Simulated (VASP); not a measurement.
# K2NiO2 (I4/mmm) in VASP: single point with PBEsol+U

Aim: the single point of K2NiO2 with PBEsol+U.

Everything below comes from runs of VASP 6.6.1. Logs are shortened: lines on timing, memory, paths and dates and some standing lists are left out, and cuts for length are marked.

**1. The cell of the first run**

It takes space group I4/mmm (No. 139, tetragonal). The conventional cell has a = 3.953 Å, b = 3.953 Å, c = 12.838 Å, α = 90.00°, β = 90.00°, γ = 90.00°. Within 3.7 Å of K (site symmetry 4mm) lie 5 O at 2.71 to 2.81 Å and 4 Ni at 3.45 Å and 4 K at 3.67 Å. Ni (site symmetry 4/mmm) has 2 O at 1.69 Å within 2.2 Å. Within 2.2 Å of O (site symmetry 4mm) lie 1 Ni at 1.69 Å.

**2. Single point, PBEsol+U**

INCAR reads:

```
ALGO = Normal
EDIFF = 1E-6
ENCUT = 700
GGA = PS
GGA_COMPAT = False
ISIF = 2
ISMEAR = 0
LASPH = True
LCHARG = False
LDAU = True
LDAUJ = 0 0 0
LDAUL = -1 2 -1
LDAUPRINT = 1
LDAUTYPE = 2
LDAUU = 0 3 0
LMAXMIX = 4
LREAL = False
LWAVE = False
NBANDS = 32
NELM = 200
PREC = Accurate
SIGMA = 0.05
```

KPOINTS reads:

```
k-points
0
Gamma
  7 7 7
```

POSCAR reads:

```
K2NiO2
1.0
   -1.9763999300      1.9763999300      6.4191997600
    1.9763999300     -1.9763999300      6.4191997600
    1.9763999300      1.9763999300     -6.4191997600
K Ni O
2 1 2
Direct
    0.6574000000      0.6574000000      0.0000000000
    0.3426000000      0.3426000000      0.0000000000
    0.0000000000      0.0000000000      0.0000000000
    0.8686000000      0.8686000000      0.0000000000
    0.1314000000      0.1314000000      0.0000000000
```

Potentials or basis: VASP PAW PBE potentials, release 64 (K_sv, Ni_sv_GW, O).

On the command line:

```bash
cat potpaw_PBE.64/K_sv/POTCAR potpaw_PBE.64/Ni_sv_GW/POTCAR potpaw_PBE.64/O/POTCAR > POTCAR
mpirun -np 1 vasp_std > vasp.out
```

OUTCAR:

```text
EDIFF = 1E-6
   ENCUT = 700
   GGA = PS
   ISIF = 2
   ISMEAR = 0
   LASPH = True
   LREAL = False
   NELM = 200
   PREC = Accurate

 ion  position               nearest neighbor table
   1  0.657  0.657  0.000-   4 2.71   5 2.81   5 2.81   5 2.81   5 2.81   2 3.67   2 3.67   2 3.67
                             2 3.67
   2  0.343  0.343  0.000-   5 2.71   4 2.81   4 2.81   4 2.81   4 2.81   1 3.67   1 3.67   1 3.67
                             1 3.67
   3  0.000  0.000  0.000-   4 1.69   5 1.69
   4  0.869  0.869  0.000-   3 1.69   1 2.71   2 2.81   2 2.81   2 2.81   2 2.81
   5  0.131  0.131  0.000-   3 1.69   2 2.71   1 2.81   1 2.81   1 2.81   1 2.81

  LATTYP: Found a body centered tetragonal cell.
 ALAT       =     3.9527998600
 C/A-ratio  =     3.2479255148

  Lattice vectors:

 A1 = (  -1.9763999300,   1.9763999300,   6.4191997600)
 A2 = (   1.9763999300,  -1.9763999300,   6.4191997600)
 A3 = (   1.9763999300,   1.9763999300,  -6.4191997600)

Analysis of symmetry for initial positions (statically):
=====================================================================
 Subroutine PRICEL returns:
 Original cell was already a primitive cell.

 Routine SETGRP: Setting up the symmetry group for a
 body centered tetragonal supercell.

 Subroutine GETGRP returns: Found 16 space group operations
 (whereof 16 operations were pure point group operations)
 out of a pool of 16 trial point group operations.

The static configuration has the point symmetry D_4h.

Analysis of symmetry for dynamics (positions and initial velocities):
=====================================================================
 Subroutine PRICEL returns:
 Original cell was already a primitive cell.

 Routine SETGRP: Setting up the symmetry group for a
 body centered tetragonal supercell.

 Subroutine GETGRP returns: Found 16 space group operations
 (whereof 16 operations were pure point group operations)
 out of a pool of 16 trial point group operations.

The dynamic configuration has the point symmetry D_4h.

 Subroutine INISYM returns: Found 16 space group operations
 (whereof 16 operations are pure point group operations),
 and found     1 'primitive' translations

----------------------------------------------------------------------------------------

                                     Primitive cell

  volume of cell :     100.2976

  direct lattice vectors                    reciprocal lattice vectors
    -1.976399930  1.976399930  6.419199760     0.000000000  0.252985235  0.077891329
     1.976399930 -1.976399930  6.419199760     0.252985235  0.000000000  0.077891329
     1.976399930  1.976399930 -6.419199760     0.252985235  0.252985235  0.000000000

  length of vectors
     7.001316942  7.001316942  7.001316942     0.264704719  0.264704719  0.357775150

  position of ions in fractional coordinates (direct lattice)
     0.657400000  0.657400000  0.000000000
     0.342600000  0.342600000  0.000000000
     0.000000000  0.000000000  0.000000000
     0.868600000  0.868600000  0.000000000
     0.131400000  0.131400000  0.000000000

  ion indices of the primitive-cell ions
   primitive index   ion index
                 1           1
                 2           2
                 3           3
                 4           4
                 5           5

----------------------------------------------------------------------------------------

 KPOINTS: k-points

Automatic generation of k-mesh.
 Grid dimensions read from file:
 generate k-points for:    7    7    7
[... 52 lines left out ...]
   NGX,Y,Z   is equivalent  to a cutoff of  14.25, 14.25, 14.25 a.u.
   NGXF,Y,Z  is equivalent  to a cutoff of  28.49, 28.49, 28.49 a.u.
 SYSTEM =  unknown system
   PREC   = accura    normal or accurate (medium, high low for compatibility)
   ISTART =      0    job   : 0-new  1-cont  2-samecut
   ICHARG =      2    charge: 1-file 2-atom 10-const
   ISPIN  =      1    spin polarized calculation?
   LNONCOLLINEAR =      F non collinear calculations
   LSORBIT =      F    spin-orbit coupling
   LASPH  =      T    aspherical Exc in radial PAW
   ENCUT  =  700.0 eV  51.45 Ry    7.17 a.u.  15.10 15.10 15.10*2*pi/ulx,y,z
   NELM   =    200;   NELMIN=  2; NELMDL= -5     # of ELM steps
   EDIFF  = 0.1E-05   stopping-criterion for ELM
   LREAL  =      F    real-space projection
   EDIFFG = 0.1E-04   stopping-criterion for IOM
   NSW    =      0    number of steps for IOM
   IBRION =     -1    ionic relax: 0-MD 1-quasi-New 2-CG
   NFREE  =      0    steps in history (QN), initial steepest desc. (CG)
   ISIF   =      2    stress and relaxation
   ISYM   =      2    0-nonsym 1-usesym 2-fastsym
   POTIM  = 0.5000    time-step for ionic-motion
   TEBEG  =    0.0;   TEEND  =   0.0 temperature during run
   PSTRESS=    0.0 pullay stress
   NELECT =      48.0000    total number of electrons
   NUPDOWN=      -1.0000    fix difference up-down
   EMIN   =  10.00;   EMAX   =-10.00  energy-range for DOS
   EFERMI =   0.00;   METHOD = LEGACY
   ISMEAR =     0;   SIGMA  =   0.05  broadening in eV -4-tet -1-fermi 0-gaus
   EFERMI_NEDOS =   21; number of points for ismear=-14 and -15
   IALGO  =     38    algorithm
   IMIX   =      4    mixing-type and parameters
     AMIX     =   0.40;   BMIX     =  1.00
     AMIX_MAG =   1.60;   BMIX_MAG =  1.00
  volume/ion in A,a.u.               =      20.06       135.37
  Fermi-wavevector in a.u.,A,eV,Ry     =   1.280536  2.419862 22.310452  1.639772
  Thomas-Fermi vector in A             =   2.412958
   LORBIT       =      0    0 simple, 1 ext, 2 COOP (PROOUT), +10 PAW based schemes
 LDA+U is selected, type is set to LDAUTYPE =  2
   angular momentum for each species LDAUL =    -1    2   -1
   U (eV)           for each species LDAUU =   0.0  3.0  0.0
   J (eV)           for each species LDAUJ =   0.0  0.0  0.0
   GGA     = PS    functional components
   LHFCALC =     F    Hartree Fock is set to
   AEXX    =    0.0000 exact exchange contribution
   IVDW    =     0    specifies the selected vdW correction
   LEPSILON=     F    determine dielectric tensor
   LRPA    =     F    only Hartree local field effects (RPA)
 non-spin polarized calculation
 Gauss-broadening in eV      SIGMA  =   0.05
  energy-cutoff  :      700.00
  volume of cell :      100.30
 maximum number of plane-waves:      4251
   NGX = 31   NGY = 31   NGZ = 31

atom =   3  type =  2  l = 2

 onsite density matrix

spin component  1

  0.9037 -0.0000  0.0000  0.0000 -0.0000
 -0.0000  0.6663 -0.0000  0.0000 -0.0000
  0.0000 -0.0000  0.7575 -0.0000  0.0000
  0.0000  0.0000 -0.0000  0.6663  0.0000
 -0.0000 -0.0000  0.0000  0.0000  0.9054

spin component  2

  0.9037 -0.0000  0.0000  0.0000 -0.0000
 -0.0000  0.6663 -0.0000  0.0000 -0.0000
  0.0000 -0.0000  0.7575 -0.0000  0.0000
  0.0000  0.0000 -0.0000  0.6663  0.0000
 -0.0000 -0.0000  0.0000  0.0000  0.9054

 occupancies and eigenvectors

  o =  0.6663  v =  0.0000  0.3535 -0.0000  0.9354  0.0000  0.0000  0.0000  0.0000  0.0000  0.0000      0.0000  0.0000  0.0000  0.0000  0.0000  0.0000  0.0000  0.0000  0.0000  0.0000
  o =  0.6663  v =  0.0000  0.0000  0.0000  0.0000  0.0000  0.0000  0.3535 -0.0000  0.9354  0.0000      0.0000  0.0000  0.0000  0.0000  0.0000  0.0000  0.0000  0.0000  0.0000  0.0000
  o =  0.6663  v =  0.0000  0.9354  0.0000 -0.3535 -0.0000  0.0000  0.0000  0.0000  0.0000  0.0000      0.0000  0.0000  0.0000  0.0000  0.0000  0.0000  0.0000  0.0000  0.0000  0.0000
  o =  0.6663  v =  0.0000  0.0000  0.0000  0.0000  0.0000  0.0000  0.9354  0.0000 -0.3535 -0.0000      0.0000  0.0000  0.0000  0.0000  0.0000  0.0000  0.0000  0.0000  0.0000  0.0000
  o =  0.7575  v =  0.0000  0.0000 -1.0000 -0.0000  0.0000  0.0000  0.0000  0.0000  0.0000  0.0000      0.0000  0.0000  0.0000  0.0000  0.0000  0.0000  0.0000  0.0000  0.0000  0.0000
  o =  0.7575  v =  0.0000  0.0000  0.0000  0.0000  0.0000  0.0000  0.0000 -1.0000 -0.0000  0.0000      0.0000  0.0000  0.0000  0.0000  0.0000  0.0000  0.0000  0.0000  0.0000  0.0000
  o =  0.9037  v =  1.0000  0.0000  0.0000  0.0000  0.0000  0.0000  0.0000  0.0000  0.0000  0.0000      0.0000  0.0000  0.0000  0.0000  0.0000  0.0000  0.0000  0.0000  0.0000  0.0000
  o =  0.9037  v =  0.0000  0.0000  0.0000  0.0000  0.0000  1.0000  0.0000  0.0000  0.0000  0.0000      0.0000  0.0000  0.0000  0.0000  0.0000  0.0000  0.0000  0.0000  0.0000  0.0000
  o =  0.9054  v =  0.0000  0.0000  0.0000  0.0000  0.0000  0.0000 -0.0000 -0.0000  0.0000 -1.0000      0.0000  0.0000  0.0000  0.0000  0.0000  0.0000  0.0000  0.0000  0.0000  0.0000
  o =  0.9054  v =  0.0000 -0.0000 -0.0000  0.0000 -1.0000  0.0000  0.0000  0.0000  0.0000  0.0000      0.0000  0.0000  0.0000  0.0000  0.0000  0.0000  0.0000  0.0000  0.0000  0.0000

 number of electron      48.0000006 magnetization

 Free energy of the ion-electron system (eV)
  ---------------------------------------------------
  ext. energy  EPLUGINS =         0.00000000
  ---------------------------------------------------
  free energy    TOTEN  =       -22.40965131 eV

  energy without entropy =      -22.38900302  energy(sigma->0) =      -22.39932716

 E-fermi :   0.7297     XC(G=0):  -8.8650

 val. band max:        0.7285057859   @ k =  -0.4286  -0.4286   0.2857
 cond. band min:       0.7320897081   @ k =  -0.2857  -0.2857   0.1429
 fundamental gap:      0.0035839222
 Fermi energy:         0.7296531968

 k-point     1 :       0.0000    0.0000    0.0000
  band No.  band energies     occupation
      1    -101.7379      2.00000
      2     -63.1180      2.00000
      3     -61.8630      2.00000
      4     -61.8630      2.00000
      5     -28.6172      2.00000
      6     -28.5429      2.00000
[... 829 lines left out ...]
     31       8.1633      0.00000
     32       8.5158      0.00000

 [... further k-points ...]

------------------------ aborting loop because EDIFF is reached ----------------------------------------

  FORCE on cell =-STRESS in cart. coord.  units (eV):
  Direction    XX          YY          ZZ          XY          YZ          ZX
  --------------------------------------------------------------------------------------
  -------------------------------------------------------------------------------------
  Total       -0.8788853     -0.8788853     -0.9052721      0.0000000     -0.0000000      0.0000000
  in kB      -14.0395192    -14.0395192    -14.4610288      0.0000000     -0.0000000      0.0000000
  external PRESSURE =     -14.1800224 kB  Pullay stress =       0.0000000 kB

 VOLUME and BASIS-vectors are now :
 -----------------------------------------------------------------------------
  energy-cutoff  :      700.00
  volume of cell :      100.30
      direct lattice vectors                 reciprocal lattice vectors
    -1.976399930  1.976399930  6.419199760     0.000000000  0.252985235  0.077891329
     1.976399930 -1.976399930  6.419199760     0.252985235  0.000000000  0.077891329
     1.976399930  1.976399930 -6.419199760     0.252985235  0.252985235  0.000000000

 POSITION                                       TOTAL-FORCE (eV/Angst)
 -----------------------------------------------------------------------------------
      0.00000      0.00000      8.43996        -0.000000     -0.000000     -0.210471
      0.00000      0.00000      4.39844         0.000000      0.000000      0.210471
      0.00000      0.00000      0.00000        -0.000000     -0.000000     -0.000000
      0.00000      0.00000     11.15143        -0.000000     -0.000000     -0.059571
      0.00000      0.00000      1.68697         0.000000      0.000000      0.059571
 -----------------------------------------------------------------------------------
    total drift:                                0.000000      0.000000      0.000000

  FREE ENERGIE OF THE ION-ELECTRON SYSTEM (eV)
  ---------------------------------------------------
  free  energy   TOTEN  =       -22.4096513051 eV

  energy  without entropy=      -22.3890030163  energy(sigma->0) =      -22.39932716
```

Run time: 5.2 min. Hardware: 1 thread of Intel Xeon Platinum 8559C (Emerald Rapids), shared host; peak memory 0.65 GiB.

What came out:

* Free energy: -22.4097 eV
* Pressure: -1.4 GPa
* Largest force: 0.210 eV/Å
* Band gap on the k mesh: zero (bands 24 and 25 overlap by 0.14 eV)

Forces in eV/Å, atoms in the order of the input:
```
K    0.000  0.000 -0.210
K    0.000  0.000  0.210
Ni   0.000  0.000  0.000
O    0.000  0.000 -0.060
O    0.000  0.000  0.060
```

Eigenvalues of the final occupation matrices:
| site | spin | trace | eigenvalues |
| --- | --- | --- | --- |
| site 3 d | 1 | 3.90 | 0.67 0.67 0.76 0.90 0.91 |
| site 3 d | 2 | 3.90 | 0.67 0.67 0.76 0.90 0.91 |

Caveat: the PAW data sets were made with another functional, which shifts forces and pressure a little; the run has no spin polarisation; U without spin polarisation on a metal has little footing. Spin polarisation is off, so any magnetic state and its effect on volume and gap are missing.
